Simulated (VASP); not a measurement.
# CrB4: the relaxed cell at several levels, part 3 of 3

Which functional gives the lattice of CrB4 as experiment finds it, and is a dearer one worth its cost? The start is a cell from a database of measured crystal structures.

VASP 6.6.1, plane waves and PAW; the level of theory is named at each step.

So far. Step 3 (Relaxation with LDA): It ends at 7.142 Å³/atom, -4.5 % from the start, with 0.04 GPa left. The conventional cell has a = 2.810, b = 4.681 and c = 5.430 Å. Step 4 (Relaxation with PBE): It ends at 7.420 Å³/atom, -0.8 % from the start, with -0.08 GPa left. The conventional cell has a = 2.850, b = 4.747 and c = 5.485 Å.

## (5) Relaxation with r2SCAN

This step: r2SCAN, spin-polarised from a ferromagnetic start (one magnetic atom a cell); plane waves and PAW (Cr_pv, B) (VASP 6.6.1).

r2SCAN adds the kinetic-energy density, costs more than a GGA and is run with LASPH.

Contents of INCAR:

```
SYSTEM = CrB4
PREC = Accurate
ENCUT = 520
EDIFF = 1E-06
NELM = 100
ISMEAR = -1
SIGMA = 0.05
LREAL = .FALSE.
ALGO = Normal
METAGGA = R2SCAN
LASPH = .TRUE.
NBANDS = 22
ISPIN = 2
MAGMOM = 3 0 0 0 0
LMAXMIX = 4
LORBIT = 11
LWAVE = .FALSE.
LCHARG = .FALSE.
KPAR = 2
IBRION = 2
NSW = 60
ISIF = 3
EDIFFG = -0.01
```

Contents of POSCAR:

```
CrB4
1.0
   -1.4358500000      2.3741000000      2.7428000000
    1.4358500000     -2.3741000000      2.7428000000
    1.4358500000      2.3741000000     -2.7428000000
Cr B
1 4
Direct
    0.0000000000      0.0000000000      0.0000000000
    0.1508000000      0.3441000000      0.8067000000
    0.8492000000      0.6559000000      0.1933000000
    0.4626000000      0.6559000000      0.8067000000
    0.5374000000      0.3441000000      0.1933000000
```

Contents of KPOINTS:

```
Automatic mesh
0
Gamma
9 9 9
0 0 0
```

The projector-augmented-wave data sets are Cr_pv and B (PBE family, release 64).

The run is started by

```
$ mpirun -np 2 vasp_std
```

The log of the run:

```text
[banner, memory and clock lines left out]
running    2 mpi-ranks, on    1 nodes
[...]
[... a notice as in an earlier step ...]

 LDA part: xc-table for (None), standard interpolation
 POSCAR, INCAR and KPOINTS ok, starting setup
[...]
entering main loop
       N       E                     dE             d eps       ncg     rms          rms(c)
DAV:   1     0.160454166621E+03    0.16045E+03   -0.12245E+04 11008   0.113E+03
DAV:   2    -0.463531358010E+02   -0.20681E+03   -0.19730E+03 11718   0.327E+02
DAV:   3    -0.547355558410E+02   -0.83824E+01   -0.82476E+01 13876   0.680E+01
DAV:   4    -0.548301158937E+02   -0.94560E-01   -0.94235E-01 13206   0.686E+00
[...]
DAV:  18    -0.457088055523E+02   -0.26128E-04   -0.25039E-05 12314   0.342E-02    0.287E-01
DAV:  19    -0.457088129238E+02   -0.73716E-05   -0.10497E-05 10918   0.211E-02    0.223E-02
DAV:  20    -0.457088132827E+02   -0.35886E-06   -0.54938E-07  6564   0.609E-03
   1 F= -.45708813E+02 E0= -.45706841E+02  d E =-.457088E+02  mag=     0.0000
[... from here on, the cycles between the ionic steps are left out ...]
   2 F= -.45720430E+02 E0= -.45717938E+02  d E =-.116170E-01  mag=     0.0000
   3 F= -.45731153E+02 E0= -.45728913E+02  d E =-.223393E-01  mag=     0.0000
   4 F= -.45732350E+02 E0= -.45730047E+02  d E =-.119771E-02  mag=     0.0000
   5 F= -.45732379E+02 E0= -.45730084E+02  d E =-.122651E-02  mag=    -0.0000
   6 F= -.45732489E+02 E0= -.45730141E+02  d E =-.110072E-03  mag=     0.0000
   7 F= -.45732490E+02 E0= -.45730148E+02  d E =-.111354E-03  mag=    -0.0000
   8 F= -.45732514E+02 E0= -.45730139E+02  d E =-.238695E-04  mag=    -0.0000
 trial-energy change:   -0.000024  1 .order   -0.000023   -0.000071    0.000025
 step:   0.6514(harm=  0.6514)  dis= 0.00033  next Energy=   -45.732517 (dE=-0.266E-04)
 reached required accuracy - stopping structural energy minimisation
```

Wall time 18 min (2 MPI ranks of Intel Xeon 6975P-C (Granite Rapids), shared host); peak memory 0.61 GiB.

OUTCAR, selected parts (step 5):

```text
  Total       -0.0199782      0.0003141     -0.0224316     -0.0000000      0.0000000      0.0000000
  in kB       -0.8691744      0.0136650     -0.9759135     -0.0000000      0.0000000      0.0000000
  external PRESSURE =      -0.6104743 kB  Pullay stress =       0.0000000 kB

 POSITION                                       TOTAL-FORCE (eV/Angst)
 -----------------------------------------------------------------------------------
      1.42498      2.36566     -2.73111         0.000000     -0.000000      0.000000
      1.42498      1.43805     -0.86213         0.000000      0.000733      0.003104
      0.00000      0.92761      3.59324        -0.000000     -0.000733     -0.003104
      1.42498      1.43805      0.86213         0.000000      0.000733     -0.003104
      0.00000      0.92761      1.86898        -0.000000     -0.000733      0.003104
 -----------------------------------------------------------------------------------
    total drift:                                0.000000     -0.000000     -0.000000

  FREE ENERGIE OF THE ION-ELECTRON SYSTEM (eV)
  ---------------------------------------------------
  free  energy   TOTEN  =       -45.7325143282 eV

  energy  without entropy=      -45.7277645375  energy(sigma->0) =      -45.73013943

 magnetization (x)
# of ion       s       p       d       tot
------------------------------------------
    1       -0.000  -0.000  -0.000  -0.000
    2        0.000   0.000   0.000   0.000
    3        0.000   0.000   0.000   0.000
    4        0.000   0.000   0.000   0.000
    5        0.000   0.000   0.000   0.000
--------------------------------------------------
tot         -0.000  -0.000  -0.000  -0.000

[... 2 parts as in an earlier step ...]

[... 2 further parts left out ...]
[key lines of the parts left out:]
E-fermi :   8.6775
```

Step by step:

| step | energy less that of the first step (eV) | largest force (eV/Å) | pressure (GPa) | volume (Å³) |
| --- | --- | --- | --- | --- |
| 1 | 0.0000 | 0.4502 | -4.42 | 37.40 |
| 2 | -0.0116 | 0.3003 | 4.46 | 36.29 |
| 3 | -0.0223 | 0.1118 | 0.60 | 36.74 |
| 4 | -0.0235 | 0.0039 | -0.22 | 36.83 |
| 5 | -0.0236 | 0.0110 | -0.12 | 36.82 |
| 6 | -0.0237 | 0.0130 | 0.14 | 36.80 |
| 7 | -0.0237 | 0.0113 | 0.12 | 36.81 |
| 8 | -0.0237 | 0.0032 | -0.06 | 36.83 |

| conventional cell, symmetrised | before | after | change |
| --- | --- | --- | --- |
| a (Å) | 2.872 | 2.850 | -0.8 % |
| b (Å) | 4.748 | 4.731 | -0.4 % |
| c (Å) | 5.486 | 5.462 | -0.4 % |
| volume (Å³/atom) | 7.48 | 7.37 | -1.5 % |

The atoms that moved most (Å, as changes of fractional coordinates times the final cell):

| atom | dx | dy | dz | length |
| --- | --- | --- | --- | --- |
| B3 | 0.000 | 0.013 | 0.011 | 0.017 |
| B5 | 0.000 | 0.013 | -0.011 | 0.017 |
| B2 | 0.000 | -0.013 | -0.011 | 0.017 |
| B4 | 0.000 | -0.013 | 0.011 | 0.017 |

The relaxed structure:

```
Cr B
1.0
    -1.42498    2.36566    2.73111
     1.42498   -2.36566    2.73111
     1.42498    2.36566   -2.73111
Cr B
1 4
Cartesian
  0.0000 0.0000 0.0000
  1.4250 1.4381 -0.8621
  0.0000 0.9276 3.5932
  1.4250 1.4381 0.8621
  0.0000 0.9276 1.8690
```

It ends at 7.365 Å³/atom, -1.5 % from the start, with -0.06 GPa left. The conventional cell has a = 2.850, b = 4.731 and c = 5.462 Å.

## (6) Relaxation with PBEsol + D3(BJ)

This step: PBEsol with D3(BJ), spin-polarised from a ferromagnetic start (one magnetic atom a cell); plane waves and PAW (Cr_pv, B) (VASP 6.6.1).

A dispersion term adds the long-range attraction that semilocal functionals lack. D3 with Becke-Johnson damping keeps a finite attraction at short range.

Edit INCAR of step 5 so:

```diff
@@ -9,4 +9,4 @@
 ALGO = Normal
-METAGGA = R2SCAN
-LASPH = .TRUE.
+GGA = PS
+IVDW = 12
 NBANDS = 22
@@ -14,2 +14,3 @@
 MAGMOM = 3 0 0 0 0
+LASPH = .TRUE.
 LMAXMIX = 4
```

POSCAR is that of step 5.

KPOINTS is that of step 5.

The run is started by

```
$ mpirun -np 2 vasp_std
```

The log of the run:

```text
[banner, memory and clock lines left out]
running    2 mpi-ranks, on    1 nodes
[...]
[... a notice as in an earlier step ...]

 LDA part: xc-table for (Slater+PW92), standard interpolation
 POSCAR, INCAR and KPOINTS ok, starting setup
[...]
entering main loop
       N       E                     dE             d eps       ncg     rms          rms(c)
[... 14 cycles as in an earlier step ...]
   1 F= -.41224049E+02 E0= -.41221826E+02  d E =-.412240E+02  mag=    -0.0001
[... from here on, the cycles between the ionic steps are left out ...]
   2 F= -.41246655E+02 E0= -.41244275E+02  d E =-.226068E-01  mag=     0.0000
   3 F= -.41305145E+02 E0= -.41302866E+02  d E =-.810969E-01  mag=     0.0000
   4 F= -.41305139E+02 E0= -.41302858E+02  d E =-.810909E-01  mag=     0.0000
   5 F= -.41307073E+02 E0= -.41304952E+02  d E =-.193401E-02  mag=     0.0000
   6 F= -.41307765E+02 E0= -.41305592E+02  d E =-.262599E-02  mag=    -0.0000
   7 F= -.41307815E+02 E0= -.41305669E+02  d E =-.495103E-04  mag=    -0.0000
   8 F= -.41307879E+02 E0= -.41305722E+02  d E =-.113581E-03  mag=    -0.0000
[...]
reached required accuracy - stopping structural energy minimisation
```

Wall time 4 min (2 MPI ranks); peak memory 0.62 GiB.

Parts of OUTCAR (step 6):

```text
 Edisp (eV)   -1.18480

 Edisp (eV)   -1.18501

  Total       0.01355     0.00880     0.01348     0.00000     0.00000     0.00000
  in kB       0.60748     0.39425     0.60410     0.00000     0.00000     0.00000
  external pressure =        0.54 kB  Pullay stress =        0.00 kB

 POSITION                                       TOTAL-FORCE (eV/Angst)
 -----------------------------------------------------------------------------------
      1.40363      2.33971     -2.72088         0.000000      0.000000     -0.000000
      1.40363      1.42418     -0.85685        -0.000000     -0.001184     -0.000515
      0.00000      0.91553      3.57773        -0.000000      0.001184      0.000515
      1.40363      1.42418      0.85685         0.000000     -0.001184      0.000515
     -0.00000      0.91553      1.86403         0.000000      0.001184     -0.000515
 -----------------------------------------------------------------------------------
    total drift:                                0.000000      0.000000      0.000000

  FREE ENERGIE OF THE ION-ELECTRON SYSTEM (eV)
  ---------------------------------------------------
  free  energy   TOTEN  =       -41.3078789489 eV

  energy  without entropy=      -41.3035650815  energy(sigma->0) =      -41.30572202

[... 3 parts as in an earlier step ...]

[... 2 further parts left out ...]
[key lines of the parts left out:]
E-fermi :   8.9420
```

Dispersion corrections of this kind ignore metallic screening and tend to overbind metals.

It ends at 7.148 Å³/atom, -4.4 % from the start, with 0.05 GPa left. The conventional cell has a = 2.807, b = 4.679 and c = 5.442 Å. Against plain PBEsol, the dispersion term moves a by -0.8 %, b by -0.7 % and c by -0.4 %.

## (7) The cells as a table

This step: relaxed cells at several levels; plane waves and PAW (VASP 6.6.1).

This step runs nothing: it gathers the runs above.

Lengths are those of the conventional cell; cost is the wall time of each run, as given at its step, times its ranks, without the set-up around it. Results by level, by row:

| level | volume (Å³/atom) | change from the start (%) | a (Å) | b (Å) | c (Å) | largest site moment (μB) | cost (core minutes) |
| --- | --- | --- | --- | --- | --- | --- | --- |
| PBEsol | 7.28 | -2.7 | 2.829 | 4.71 | 5.464 | 0 | 6.83 |
| LDA | 7.14 | -4.5 | 2.81 | 4.681 | 5.43 | 0 | 7.13 |
| PBE | 7.42 | -0.8 | 2.85 | 4.747 | 5.485 | 0 | 6.77 |
| r2SCAN | 7.37 | -1.5 | 2.85 | 4.731 | 5.462 | 0 | 35.2 |
| PBEsol + D3(BJ) | 7.15 | -4.4 | 2.807 | 4.679 | 5.442 | 0 | 7.93 |

## (8) Outcome

- volume, PBEsol: 7.280 Å³/atom
- volume, LDA: 7.142 Å³/atom
- volume, PBE: 7.420 Å³/atom
- volume, r2SCAN: 7.365 Å³/atom
- volume, PBEsol + D3(BJ): 7.148 Å³/atom

What this shows: For CrB4 the levels give volumes between 7.142 Å³/atom (LDA) and 7.420 Å³/atom (PBE), a spread of 3.9 %, while the cost of the finished runs spans a factor of 5.2. Against the volume of the start, a cell from experiment, PBE comes nearest (-0.8 %) and LDA lies farthest (-4.5 %); thermal expansion is in that cell alone. Within 2 % of it: PBE and r2SCAN. The costs hold the number of ionic steps as well as the price of the functional. Against the listed lengths the levels give a from -2.2 % to -0.8 %, b from -1.4 % to under 0.05 % and c from -1.0 % to under 0.05 %. All runs lost the moments they were started with, so they describe a non-magnetic state; an order that doesn't fit this cell would change the volume. Adding D3(BJ) to PBEsol changes the volume by -1.8 % (a by -0.8 %, b by -0.7 % and c by -0.4 %). Pairwise corrections of the D and TS kind ignore the screening in a metal, so they may overbind here. Within 0.02 Å all end in space group Immm; the runs can't lower the symmetry of the start. Only the typed magnetic starts were tried, so the magnetic ground state may differ and with it the other results. Each is a single relaxation on the plane waves of the start cell, so larger changes of volume carry a basis-set error that was not tested here. Zero-point and thermal expansion are not included.

[Lines on the potential files, build, host, timing and source positions are cut from VASP's logs without a mark.]

[Logs are printed without paths, hosts, clocks, repeated set-up lines and the standing remarks that a program may print on its own settings, such as how far it seeks lower states.]

[Hosts, paths, dates, database ids (printed as entryN), source tags and the programs' standing remarks are cut or masked in the printed files.]

[A measured line is paired with the nearest computed mode of its activity, which favours agreement.]

[In band tables of VASP the shares of atoms and orbitals are scaled to a sum of 1 inside the atoms' spheres.]
